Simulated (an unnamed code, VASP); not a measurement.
## SnO2 (Cassiterite) in two plane-wave programs

One calculation is typed for both programs; each brings its own data sets. How far apart do they land? The cell is taken from a series of runs on this material, whose earlier steps may have relaxed, scaled, displaced or heated it; both programs get it as it stands.

Main program and level: unnamed code; plane waves, with VASP 6.6.1 beside it; PBEsol.

## (1) The starting structure

It takes space group P4_2/mnm (No. 136, tetragonal). Conventional cell: a = 4.769 Å, b = 4.769 Å, c = 3.211 Å, α = 90.00°, β = 90.00°, γ = 90.00°. Nearest to Sn lie 6 O at 2.07 Å. O has 3 Sn at 2.07 Å nearest. Farther neighbours and most contacts between anions are not listed.

## (2) the unnamed code: relaxation of cell and atoms, PBEsol

The unnamed code runs on its PAW soft_1 files.

The relaxed volume is the usual yardstick between codes: in a stiff, nearly cubic crystal its relative difference is about their pressure difference at one cell divided by the bulk modulus.

input.yaml reads:

```yaml
crystal:
  lattice:
    - [4.7687023454, 0.0, 0.0]
    - [0.0, 4.7687023454, 0.0]
    - [0.0, 0.0, 3.2112763929]
  atoms:
    - { symbol: Sn, position: [0.0, 0.0, 0.0] }
    - { symbol: Sn, position: [0.5, 0.5, 0.5] }
    - { symbol: O, position: [0.3062982697, 0.3062982697, 0.0] }
    - { symbol: O, position: [0.1937017303, 0.8062982697, 0.5] }
    - { symbol: O, position: [0.6937017303, 0.6937017303, 0.0] }
    - { symbol: O, position: [0.8062982697, 0.1937017303, 0.5] }
kpoints:
  mp_grid: { grid: [6, 6, 8] }
hamiltonian:
  xc: pbesol
  pseudopotentials: { kind: paw, paw: { folder: soft_1 }, xc_functional: pbe }
scf:
  occupations: { method: fixed }
output:
  forces: true
  stress: true
  eigenvalues: true
basis:
  ecutwfc: 600.0
relax:
  adjacent_minimum: "off"
  f_tol: 0.001
  max_steps: 60
  cell: { stress_tol: 0.01 }
```

Started as:

```
$ dft run input.yaml --threads 4 --pin off --max-ram 16384MiB --backend cpu --events-out ev --progress --plain --runs-dir out
```

Numbers of over 12 decimals in the logs are rounded to 6 here.

Log:

```text
Engine: dft, aarch64-unknown-linux-gnu
Pseudopotentials: kind: paw
Pseudopotential: Sn, paw, valence charge 14, recommended cutoff 420 eV (normal), soft_1/Sn.paw
Pseudopotential: O, paw, valence charge 6, recommended cutoff 420 eV (normal), soft_1/O.paw
Functional definition: PBEsol
  exchange = pbesol_x
  correlation = pbesol_c
Crystal: 6 atoms, lattice volume = 73.026 Å³
Basis set: ecut = 600 eV, 2441 PW (Γ), exchange–correlation on 80×80×54 points (8 copies of the dense FFT grid, shifted against one another)
Bands: 32, of which v1, the nominal top of the filled ones, is band 26 counted from 1 (25 counted from 0)
Symmetry: 16 space group operations
Space group: P42/mnm (ITA 136), of the structure as read, at distance tolerance 4.2e-5 Å
k-points: 50 of 288
Non-local potential: Sn, projectors of the file, l = 0: 2, l = 1: 2, l = 2: 2, l = 3: 1
Non-local potential: O, projectors of the file, l = 0: 2, l = 1: 2, l = 2: 1
PAW form: soft (Blöchl's): semilocal exchange-correlation on the pseudo side does not see the compensation charge
PAW frozen core: Sn, regenerated for the run's functional, and the local potential with it (the file was generated under x = pbe(κ = 0.804, μ = 0.219515), c = pbe(β = 0.066725))
PAW frozen core: O, regenerated for the run's functional, and the local potential with it (the file was generated under x = pbe(κ = 0.804, μ = 0.219515), c = pbe(β = 0.066725))
PAW one-centre angular grid: Sn, 590 points (default); XC on 64 Gauss nodes
PAW one-centre angular grid: O, 110 points (default); XC on 64 Gauss nodes
Initial density: superposition of atomic densities (chi_scale 0.1, normalization cell, long waves kept (reshape's long-wave potential 0.00 eV rms))
Initial wavefunctions: pseudopotential atomic-orbital guess
Functional: x = pbesol(κ = 0.804, μ = 0.123457), c = pbesol(β = 0.046)
SCF iter   1: F=—  HF=-14143.812949 eV  |F-HF|=—  |Δ(HF+E_count)|=         —  Δρ=6.91e-2  dr2=2.56e0  ethr=3.10e-3  ⟨swp⟩=4.1  Hψ=6324  notcnv=0  defer=198
preconditioner: auto → Resta (q_TF=auto, 2.578 Å⁻¹)  ε∞=3.5  [insulator: Δε(μ)=1.298 eV  Ē_g=19.835 eV  n_scr=18 (ndim 8)  ℏωp=31.3 eV  f_vac=0.000  ε∞_Penn≈3.5]
SCF iter   2: F=—  HF=-14143.315684 eV  |F-HF|=—  |Δ(HF+E_count)|=   4.97e-1  Δρ=3.48e-2  dr2=4.53e-1  ethr=3.10e-3  ⟨swp⟩=3.0  Hψ=3369  notcnv=0  defer=196
SCF iter   3: F=—  HF=-14143.256586 eV  |F-HF|=—  |Δ(HF+E_count)|=   5.91e-2  Δρ=1.03e-2  dr2=7.15e-2  ethr=8.72e-4  ⟨swp⟩=3.0  Hψ=2383  notcnv=0  defer=200
SCF iter   4: F=—  HF=-14143.250271 eV  |F-HF|=—  |Δ(HF+E_count)|=   6.31e-3  Δρ=1.95e-3  dr2=2.06e-3  ethr=1.38e-4  ⟨swp⟩=2.3  Hψ=2200  notcnv=0  defer=200
SCF iter   5: F=—  HF=-14143.251855 eV  |F-HF|=—  |Δ(HF+E_count)|=   1.58e-3  Δρ=6.74e-4  dr2=2.33e-4  ethr=3.96e-6  ⟨swp⟩=2.4  Hψ=2454  notcnv=0  defer=200
SCF iter   6: F=—  HF=-14143.252084 eV  |F-HF|=—  |Δ(HF+E_count)|=   2.29e-4  Δρ=8.58e-5  dr2=4.63e-6  ethr=4.49e-7  ⟨swp⟩=2.0  Hψ=2233  notcnv=0  defer=200
SCF iter   7: F=—  HF=-14143.252090 eV  |F-HF|=—  |Δ(HF+E_count)|=   5.58e-6  Δρ=1.29e-5  dr2=1.46e-7  ethr=8.91e-9  ⟨swp⟩=2.1  Hψ=2366  notcnv=0  defer=91
SCF iter   8: F=-14143.252090 eV  HF=-14143.252090 eV  |F-HF|=3.59e-9  |Δ(HF+E_count)|=   1.26e-7  Δρ=2.51e-6  dr2=4.04e-9  ethr=1.92e-10  ⟨swp⟩=11.4  Hψ=8267  notcnv=0
SCF 1 converged in 8 iterations: F = -14143.252090 eV  dr2 = 4.04e-9
  greatest PAW one-centre occupation: 0.997 electrons in one spin orbital (limit 2), on the Sn atom at site 1 (counted from 0), in its partial waves of l = 2
relax step   1: F+E_penalty+E_count = -14143.25209006 eV  Δ(F+E_penalty+E_count) = +0.000e0 eV  max|allowed force component| = 1.228e-5 eV/Å  Δτ_max = 0.0000 Å  P = -0.000 GPa  Ω = 73.026 Å³  (8 SCF iters, dr2 threshold 1.00e-7 eV, accepted)
Initial density: handed on by an earlier stage of this run
Initial wavefunctions: pseudopotential atomic-orbital guess (no wavefunctions were taken with the density)
iter 1 solved again at ethr=2.66e-8 eV; its pass at ethr=3.10e-3 eV (dr2=1.39e-5 eV) is discarded
SCF iter   1: F=—  HF=-14143.252088 eV  |F-HF|=—  |Δ(HF+E_count)|=         —  Δρ=2.93e-6  dr2=4.86e-9  ethr=2.66e-8  ⟨swp⟩=4.0  Hψ=11210  notcnv=0  defer=200
preconditioner: auto → Resta (q_TF=auto, 2.578 Å⁻¹)  ε∞=3.6  [insulator: Δε(μ)=0.925 eV  Ē_g=19.398 eV  n_scr=18 (ndim 8)  ℏωp=31.3 eV  f_vac=0.024  ε∞_Penn≈3.6]
SCF iter   2: F=—  HF=-14143.252090 eV  |F-HF|=—  |Δ(HF+E_count)|=   2.40e-6  Δρ=1.67e-6  dr2=1.99e-9  ethr=9.34e-12  ⟨swp⟩=3.2  Hψ=3474  notcnv=0  defer=194
SCF iter   3: F=—  HF=-14143.252090 eV  |F-HF|=—  |Δ(HF+E_count)|=   1.16e-9  Δρ=9.18e-7  dr2=6.59e-10  ethr=3.84e-12  ⟨swp⟩=2.7  Hψ=2305  notcnv=0  defer=194
SCF iter   4: F=—  HF=-14143.252090 eV  |F-HF|=—  |Δ(HF+E_count)|=  7.06e-10  Δρ=3.23e-7  dr2=3.97e-11  ethr=1.27e-12  ⟨swp⟩=2.0  Hψ=2168  notcnv=0  defer=194
SCF iter   5: F=—  HF=-14143.252090 eV  |F-HF|=—  |Δ(HF+E_count)|=  5.46e-12  Δρ=1.12e-7  dr2=4.45e-12  ethr=1.00e-12  ⟨swp⟩=1.0  Hψ=1509  notcnv=0  defer=194
SCF iter   6: F=-14143.252090 eV  HF=-14143.252090 eV  |F-HF|=0.00e0  |Δ(HF+E_count)|=  3.64e-12  Δρ=2.90e-8  dr2=4.58e-13  ethr=1.00e-12  ⟨swp⟩=12.3  Hψ=9645  notcnv=0
SCF 2 converged in 6 iterations: F = -14143.252090 eV  dr2 = 4.58e-13
relax step   2: F+E_penalty+E_count = -14143.25209006 eV  Δ(F+E_penalty+E_count) = -7.640e-10 eV  max|allowed force component| = 1.125e-5 eV/Å  Δτ_max = 0.0000 Å  P = -0.000 GPa  Ω = 73.026 Å³  stress off target by 1.68e-3 GPa  SCF on the basis re-selected at this cell (its energy is not comparable with the rows above)  (6 SCF iters)
basis re-selected at this cell: Δ(F+E_penalty+E_count) = -7.640e-10 eV, ΔP = -0.000 GPa vs the last step (what re-selecting the basis moved, of the pressure what is left beyond the Pulay correction that the steps carried, after the strain that the cell walked since its last selection, with what the two solves' SCF thresholds leave and, on support functions, any second-order correction that the steps lacked; it is no  [...]
SCF converged after 6 iterations
Free energy (F): -14143.252090 eV
Harris-Foulkes:  -14143.252090 eV  (|F-HF|=0.00e0)
Internal energy: -14143.252090 eV  (E = F + TS)
E sigma→0 (E₀):  -14143.252090 eV
Fermi energy:    9.127801 eV
--- Per-component energies (eV) ---
  E_band       = -133.966200
  E_kinetic    = 1014.745968
  E_local      = -3199.177162  (includes V_loc(G=0)·N_el)
  E_nonlocal   = 506.304400
  E_hartree    = 1449.508721
  E_xc         = -530.021178
  E_vxc        = -521.731663  (∫ρ·V_xc dr)
  E_paw        = -9229.414319  (= ΣΔE_a)
  E_vpaw       = -833.126059  (= ΣTr[D̂ρ^β])
  E_aug_tail   = 0.000881  (compensation charges beyond the density's cutoff)
  E_ewald      = -4155.910233
  E_core_change = 0.710831  (= ΣΔE_core)
  E_smearing   = -0.000000  (= −TS)
  E_closure    = -0.000000  (closes the sum)
  Σ components = -14143.252090   (vs F -14143.252090, Δ=0.00e0)
--- Forces (eV/Å), atoms counted from 1 ---
  atom   1  Sn    -0.00000000     0.00000000     0.00000000
  atom   2  Sn    -0.00000000    -0.00000000     0.00000000
  atom   3  O      0.00001125     0.00001125     0.00000000
  atom   4  O     -0.00001125     0.00001125     0.00000000
  atom   5  O     -0.00001125    -0.00001125     0.00000000
  atom   6  O      0.00001125    -0.00001125     0.00000000
  max |Σ_I F_I| component: 0.00e0 eV/Å
--- Stress (GPa, compression-positive) ---
       -0.001293       0.000000       0.000000
        0.000000      -0.001293       0.000000
        0.000000       0.000000       0.001677
  P = ⅓ Tr σ = -0.0003 GPa (-0.003 kbar)
--- Band table (eV; the first three rows and the last of 50) ---
  k-point 0: bands = [... 22 lower, 7.8683, 8.3568, 8.3568, 9.1278, 10.0527, 14.9952, 15.1884, 15.1884, ... 2 higher]
  k-point 1: bands = [... 22 lower, 7.2996, 8.3866, 8.3866, 8.9992, 11.0471, 15.3033, 15.8347, 15.8347, ... 2 higher]
  k-point 2: bands = [... 22 lower, 6.5765, 8.2860, 8.2860, 8.6347, 12.6537, 15.7506, 17.2531, 17.2531, ... 2 higher]
  k-point 49: bands = [... 22 lower, 8.1730, 8.1730, 8.3108, 8.3108, 13.6953, 13.6953, 17.7565, 17.7565, ... 2 higher]
--- Relaxed structure (1 steps of the walk, 1 accepted, 1 SCFs on fresh bases) ---
  F+E_penalty+E_count = -14143.25209006 eV   max|allowed force component| = 1.125e-5 eV/Å   (the final SCF, on the basis selected at the relaxed cell)
  cell:  # Å, volume = 73.0261 Å³
    - [4.7687023454, 0.0, 0.0]
    - [0.0, 4.7687023454, 0.0]
    - [0.0, 0.0, 3.2112763929]
  atoms:
    - { symbol: Sn, position: [0.0, 0.0, 0.0] }
    - { symbol: Sn, position: [0.500000, 0.500000, 0.500000] }
    - { symbol: O, position: [0.306298, 0.306298, 0.0] }
    - { symbol: O, position: [0.1937017303, 0.806298, 0.500000] }
    - { symbol: O, position: [0.693702, 0.693702, 0.0] }
    - { symbol: O, position: [0.806298, 0.1937017303, 0.500000] }
```

Wall time 6.3 s (4 threads of Arm Neoverse V1, shared host); peak memory 0.5 GiB.

[end of part 1 of 2]

[Lines on the potential files, build, host, timing and source positions are cut from VASP's logs without a mark.]

[Logs are printed without paths, hosts, clocks, repeated set-up lines and the standing remarks that a program may print on its own settings, such as how far it seeks lower states.]

[Hosts, paths, dates, database ids (printed as entryN), source tags and the programs' standing remarks are cut or masked in the printed files.]

[VASP runs that did not converge can be left out without a line of their own.]
